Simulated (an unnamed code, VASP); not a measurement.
# LiBr: VASP beside the unnamed code, part 2 of 3

One calculation is typed for both programs; each brings its own data sets. How far apart do they land? The cell is taken from a series of runs on this material, whose earlier steps may have relaxed, scaled, displaced or heated it; both programs get it as it stands.

VASP 6.6.1 and the unnamed code.

So far: The starting structure; the unnamed code: zone-centre phonons, LDA.

**3. VASP: zone-centre phonons, LDA**

Level of this step: LDA; plane waves and PAW (Li_sv, Br) (VASP).

The same cell, functional (in two slightly different forms) and mesh now go to VASP, with its own data sets.

Lines of VASP's logs that name or quote its potential files are left out.

Contents of INCAR:

```
SYSTEM = LiBr
PREC = Accurate
ENCUT = 750
EDIFF = 1E-08
NELM = 120
ISMEAR = 0
SIGMA = 0.01
LREAL = .FALSE.
ALGO = Normal
GGA = PW92
NBANDS = 16
LORBIT = 11
LWAVE = .FALSE.
LCHARG = .FALSE.
ISIF = 2
IBRION = 8
LEPSILON = .TRUE.
LASPH = .TRUE.
GGA_COMPAT = .FALSE.
EFERMI = MIDGAP
KPAR = 2
```

Contents of POSCAR:

```
LiBr
1.0
    4.0424376699      0.0000000000      0.0000000000
   -2.0212188350      3.5008537154      0.0000000000
    0.0000000000      0.0000000000      6.4801860090
Li Br
2 2
Direct
    0.6666666666      0.3333333332      0.8777206589
    0.3333333332      0.6666666666      0.3777206589
    0.6666666666      0.3333333332      0.4972773411
    0.3333333332      0.6666666666      0.9972773411
```

Contents of KPOINTS:

```
Automatic mesh
0
Gamma
6 6 4
0 0 0
```

The projector-augmented-wave data sets are Li_sv and Br (LDA family, release 64).

Command:

```console
$ mpirun -np 2 vasp_std
```

The program printed:

```text
[banner, memory and clock lines left out]
running    2 mpi-ranks, on    1 nodes
 distrk:  each k-point on    1 cores,    2 groups
 distr:  one band on    1 cores,    1 groups

 POSCAR found type information on POSCAR LiBr
 POSCAR found :  2 types and       4 ions
|                                                                             |
|               ----> ADVICE to this user running VASP <----                  |
|                                                                             |
|     You enforced a specific xc type in the INCAR file but a different       |
|     [... a line on the potential file left out ...]
|     I HOPE YOU KNOW WHAT YOU ARE DOING!                                     |
|                                                                             |

 LDA part: xc-table for (Slater(with rela. corr.)+PW92), standard interpolation
 POSCAR, INCAR and KPOINTS ok, starting setup
 FFT: planning ... GRIDC
 FFT: planning ... GRID_SOFT
 FFT: planning ... GRID
 WAVECAR not read
 entering main loop
       N       E                     dE             d eps       ncg     rms          rms(c)
DAV:   1     0.147376336545E+03    0.14738E+03   -0.10568E+04   672   0.152E+03
DAV:   2     0.152251584027E+01   -0.14585E+03   -0.14044E+03   880   0.281E+02
DAV:   3    -0.141936566033E+02   -0.15716E+02   -0.15667E+02  1200   0.760E+01
DAV:   4    -0.147676506557E+02   -0.57399E+00   -0.57281E+00   992   0.157E+01
DAV:   5    -0.147976834667E+02   -0.30033E-01   -0.30031E-01  1024   0.304E+00    0.256E+00
DAV:   6    -0.146467223371E+02    0.15096E+00   -0.19622E-01   864   0.203E+00    0.162E+00
DAV:   7    -0.146151624903E+02    0.31560E-01   -0.10775E-01   960   0.146E+00    0.589E-01
DAV:   8    -0.146151001875E+02    0.62303E-04   -0.85728E-03   904   0.608E-01    0.832E-02
DAV:   9    -0.146152300004E+02   -0.12981E-03   -0.29416E-04   976   0.105E-01    0.421E-02
DAV:  10    -0.146153036382E+02   -0.73638E-04   -0.42959E-05   872   0.414E-02    0.817E-03
DAV:  11    -0.146153046896E+02   -0.10514E-05   -0.99083E-06  1080   0.168E-02    0.518E-03
DAV:  12    -0.146153048254E+02   -0.13579E-06   -0.38618E-07   896   0.397E-03    0.198E-03
DAV:  13    -0.146153048377E+02   -0.12326E-07   -0.23118E-07  1056   0.252E-03    0.434E-04
DAV:  14    -0.146153048375E+02    0.19759E-09   -0.81131E-09   720   0.682E-04
   1 F= -.14615305E+02 E0= -.14615305E+02  d E =0.000000E+00
 Linear response reoptimize wavefunctions to high precision
DAV:   1    -0.146153048376E+02   -0.72987E-10   -0.11195E-09   744   0.266E-04
DAV:   2    -0.146153048376E+02    0.61391E-11   -0.22151E-10   600   0.118E-04
 Linear response G [H, r] |phi>, progress :
  Direction:   1
       N       E                     dE             d eps       ncg     rms
RMM:   1    -0.476052078441E+02   -0.47605E+02    0.10149E+03   765   0.336E+02
RMM:   2    -0.729764528438E+02   -0.25371E+02   -0.56636E+01  1464   0.440E+01
RMM:   3    -0.740866932912E+02   -0.11102E+01   -0.61409E+00  1718   0.139E+01
RMM:   4    -0.743294463981E+02   -0.24275E+00   -0.12718E+00  1795   0.615E+00
RMM:   5    -0.743780879198E+02   -0.48642E-01   -0.25257E-01  1800   0.211E+00
RMM:   6    -0.743852142752E+02   -0.71264E-02   -0.65172E-02  1804   0.959E-01
RMM:   7    -0.743869338940E+02   -0.17196E-02   -0.26908E-02  1827   0.445E-01
RMM:   8    -0.743872655907E+02   -0.33170E-03   -0.12237E-02  1786   0.225E-01
RMM:   9    -0.743873908822E+02   -0.12529E-03   -0.23690E-03  1812   0.113E-01
RMM:  10    -0.743874318508E+02   -0.40969E-04   -0.82653E-03  1803   0.593E-02
RMM:  11    -0.743874469086E+02   -0.15058E-04   -0.68220E-03  1803   0.312E-02
RMM:  12    -0.743874519821E+02   -0.50735E-05   -0.37801E-03  1749   0.167E-02
RMM:  13    -0.743874566678E+02   -0.46857E-05   -0.22172E-03  1705   0.910E-03
RMM:  14    -0.743874580829E+02   -0.14151E-05   -0.10917E-03  1683   0.495E-03
RMM:  15    -0.743874584026E+02   -0.31974E-06   -0.73612E-04  1649   0.283E-03
RMM:  16    -0.743874581306E+02    0.27197E-06   -0.22589E-04  1592   0.170E-03
RMM:  17    -0.743874579992E+02    0.13140E-06   -0.18792E-04  1565   0.112E-03
RMM:  18    -0.743874581742E+02   -0.17490E-06   -0.29475E-05  1526   0.834E-04
RMM:  19    -0.743874579685E+02    0.20566E-06   -0.16314E-05  1494   0.701E-04
RMM:  20    -0.743874580544E+02   -0.85884E-07    0.13491E-05  1449   0.641E-04
RMM:  21    -0.743874579497E+02    0.10466E-06   -0.14400E-05  1430   0.617E-04
RMM:  22    -0.743874580824E+02   -0.13264E-06    0.14942E-05  1394   0.602E-04
RMM:  23    -0.743874579857E+02    0.96625E-07    0.13615E-05  1354   0.594E-04
 Linear response G [H, r] |phi>, progress :
  Direction:   2
       N       E                     dE             d eps       ncg     rms
RMM:   1    -0.508087157639E+02   -0.50809E+02    0.11064E+03   793   0.336E+02
[...]
RMM:  11    -0.556826260856E+00   -0.34010E-05   -0.12771E-04  1760   0.370E-03    0.259E-04
RMM:  12    -0.556826825395E+00   -0.56454E-06   -0.72530E-05  1706   0.174E-03    0.185E-04
RMM:  13    -0.556826612011E+00    0.21338E-06   -0.32832E-05  1640   0.866E-04    0.286E-05
RMM:  14    -0.556826461662E+00    0.15035E-06   -0.28113E-05  1477   0.432E-04    0.380E-05
RMM:  15    -0.556826337713E+00    0.12395E-06   -0.16065E-05  1232   0.233E-04    0.186E-05
[...]
first order change of Fermi-energy  -0.31908E-06
 force on displaced ion       1 direction 1 :  -2.527  -0.001  -0.000
 Born effective charge ion    1 direction 1 :   0.983  -0.000   0.000
 Linear response progress:
  Degree of freedom:   2/  4
       N       E                     dE             d eps       ncg     rms          rms(c)
RMM:   1    -0.170353875061E+00   -0.17035E+00    0.25572E+00  1087   0.196E+01
RMM:   2    -0.175178115455E+00   -0.48242E-02   -0.23711E-02  1389   0.112E+00    0.831E-02
RMM:   3    -0.175360116402E+00   -0.18200E-03   -0.45820E-03  1828   0.445E-01    0.388E-02
RMM:   4    -0.175343968172E+00    0.16148E-04   -0.10674E-03  1974   0.211E-01    0.100E-02
RMM:   5    -0.175342575109E+00    0.13931E-05   -0.10238E-04  1994   0.557E-02    0.339E-03
RMM:   6    -0.175371758658E+00   -0.29184E-04   -0.81631E-05  1997   0.280E-02    0.178E-03
RMM:   7    -0.175394651932E+00   -0.22893E-04   -0.33975E-05  2002   0.187E-02    0.815E-04
RMM:   8    -0.175402652385E+00   -0.80005E-05   -0.74479E-05  2025   0.142E-02    0.303E-04
RMM:   9    -0.175403430366E+00   -0.77798E-06   -0.11001E-04  2039   0.117E-02    0.329E-04
RMM:  10    -0.175403674804E+00   -0.24444E-06   -0.15418E-04  2007   0.103E-02    0.236E-04
RMM:  11    -0.175403648479E+00    0.26325E-07   -0.19678E-04  2058   0.933E-03    0.208E-04
RMM:  12    -0.175405855467E+00   -0.22070E-05   -0.10768E-04  1966   0.860E-03    0.107E-04
RMM:  13    -0.175407453322E+00   -0.15979E-05   -0.89696E-05  1999   0.800E-03    0.792E-05
RMM:  14    -0.175407782491E+00   -0.32917E-06   -0.56351E-05  1917   0.744E-03    0.964E-05
[...]
RMM:  20    -0.175414669997E+00   -0.43396E-06   -0.26910E-05  1882   0.380E-03    0.479E-04
RMM:  21    -0.175415062743E+00   -0.39275E-06   -0.15772E-05  1840   0.317E-03    0.568E-04
RMM:  22    -0.175415306260E+00   -0.24352E-06   -0.17810E-05  1858   0.268E-03    0.647E-04
RMM:  23    -0.175415285340E+00    0.20920E-07   -0.89180E-06  1915   0.232E-03    0.711E-04
RMM:  24    -0.175415540649E+00   -0.25531E-06   -0.11178E-05  1801   0.202E-03    0.780E-04
RMM:  25    -0.175415619359E+00   -0.78710E-07   -0.62181E-06  1785   0.177E-03    0.832E-04
RMM:  26    -0.175415783364E+00   -0.16401E-06   -0.70850E-06  1762   0.153E-03    0.886E-04
RMM:  27    -0.175415820218E+00   -0.36854E-07   -0.38257E-06  1443   0.131E-03    0.928E-04
 first order change of Fermi-energy   0.27227E+00
 force on displaced ion       1 direction 3 :  -0.000  -0.000  -2.797
 Born effective charge ion    1 direction 3 :   0.000   0.000   1.012
 Linear response progress:
  Degree of freedom:   3/  4
       N       E                     dE             d eps       ncg     rms          rms(c)
RMM:   1    -0.138966652985E+00   -0.13897E+00    0.69333E-02  5784   0.185E+00
RMM:   2    -0.139598224000E+00   -0.63157E-03   -0.19154E-03  5253   0.258E-01    0.550E-02
RMM:   3    -0.140112360189E+00   -0.51414E-03   -0.56838E-04  5835   0.103E-01    0.303E-02
RMM:   4    -0.140617091343E+00   -0.50473E-03   -0.14510E-04  5893   0.557E-02    0.104E-02
RMM:   5    -0.140629196833E+00   -0.12105E-04   -0.21950E-05  6103   0.205E-02    0.846E-03
RMM:   6    -0.140637834533E+00   -0.86377E-05   -0.79413E-06  6207   0.884E-03    0.651E-04
RMM:   7    -0.140648211353E+00   -0.10377E-04   -0.71713E-06  6442   0.317E-03    0.211E-04
RMM:   8    -0.140649264951E+00   -0.10536E-05    0.63252E-06  6442   0.128E-03    0.150E-04
RMM:   9    -0.140647931524E+00    0.13334E-05    0.33891E-06  6481   0.526E-04    0.616E-05
RMM:  10    -0.140647714027E+00    0.21750E-06    0.50732E-07  6618   0.223E-04    0.124E-05
RMM:  11    -0.140647726839E+00   -0.12811E-07    0.32729E-07  6536   0.931E-05    0.226E-05
RMM:  12    -0.140647792053E+00   -0.65214E-07    0.81233E-08  6535   0.422E-05    0.697E-06
RMM:  13    -0.140647791237E+00    0.81586E-09    0.96229E-08  6257   0.191E-05    0.241E-06
 first order change of Fermi-energy  -0.24816E-04
 force on displaced ion       3 direction 1 :  -2.613  -0.000   0.000
 Born effective charge ion    3 direction 1 :  -0.987  -0.000   0.000
 Linear response progress:
  Degree of freedom:   4/  4
       N       E                     dE             d eps       ncg     rms          rms(c)
RMM:   1    -0.160482727974E+00   -0.16048E+00    0.69880E-02  1735   0.187E+00
RMM:   2    -0.160919574033E+00   -0.43685E-03   -0.19656E-03  1627   0.268E-01    0.553E-02
RMM:   3    -0.161310354421E+00   -0.39078E-03   -0.55184E-04  1848   0.111E-01    0.288E-02
RMM:   4    -0.161591524189E+00   -0.28117E-03    0.12903E-04  1850   0.564E-02    0.137E-02
RMM:   5    -0.161608645962E+00   -0.17122E-04    0.28595E-04  1902   0.219E-02    0.959E-03
RMM:   6    -0.161612342240E+00   -0.36963E-05    0.29087E-04  1968   0.989E-03    0.101E-03
RMM:   7    -0.161621134103E+00   -0.87919E-05    0.17706E-04  2094   0.408E-03    0.714E-04
RMM:   8    -0.161630945983E+00   -0.98119E-05    0.91991E-05  1989   0.168E-03    0.303E-04
RMM:   9    -0.161629559080E+00    0.13869E-05    0.81759E-05  1978   0.806E-04    0.152E-04
RMM:  10    -0.161631340957E+00   -0.17819E-05    0.61958E-05  2127   0.411E-04    0.296E-05
RMM:  11    -0.161633325090E+00   -0.19841E-05    0.37448E-05  2016   0.209E-04    0.242E-05
RMM:  12    -0.161634715840E+00   -0.13908E-05    0.22660E-05  2132   0.112E-04    0.161E-05
RMM:  13    -0.161635593744E+00   -0.87790E-06    0.14371E-05  2118   0.591E-05    0.941E-06
RMM:  14    -0.161636032823E+00   -0.43908E-06    0.96554E-06  2120   0.350E-05    0.519E-06
[...]
RMM:  18    -0.161636781438E+00   -0.87077E-07    0.19159E-06  1753   0.741E-06    0.565E-07
RMM:  19    -0.161636838230E+00   -0.56791E-07    0.13156E-06  1693   0.607E-06    0.198E-07
RMM:  20    -0.161636877421E+00   -0.39191E-07    0.91179E-07  1632   0.523E-06    0.103E-07
RMM:  21    -0.161636908465E+00   -0.31044E-07    0.61037E-07  1587   0.472E-06    0.140E-07
RMM:  22    -0.161636925721E+00   -0.17256E-07    0.44498E-07  1559   0.442E-06    0.196E-07
RMM:  23    -0.161636937832E+00   -0.12111E-07    0.29976E-07  1482   0.420E-06    0.190E-07
RMM:  24    -0.161636943600E+00   -0.57681E-08    0.25390E-07  1442   0.409E-06    0.157E-07
RMM:  25    -0.161636950448E+00   -0.68475E-08    0.17210E-07  1418   0.401E-06    0.976E-08
 first order change of Fermi-energy  -0.27148E+00
 force on displaced ion       3 direction 3 :   0.000  -0.000  -3.225
 Born effective charge ion    3 direction 3 :   0.000  -0.000  -1.012
 Born effective charges drift removed
 Linear response finished
```

(Continued in part 3 of 3.)

[Lines on the potential files, build, host, timing and source positions are cut from VASP's logs without a mark.]

[Logs are printed without paths, hosts, clocks, repeated set-up lines and the standing remarks that a program may print on its own settings, such as how far it seeks lower states.]

[Hosts, paths, dates, database ids (printed as entryN), source tags and the programs' standing remarks are cut or masked in the printed files.]

[VASP runs that did not converge can be left out without a line of their own.]
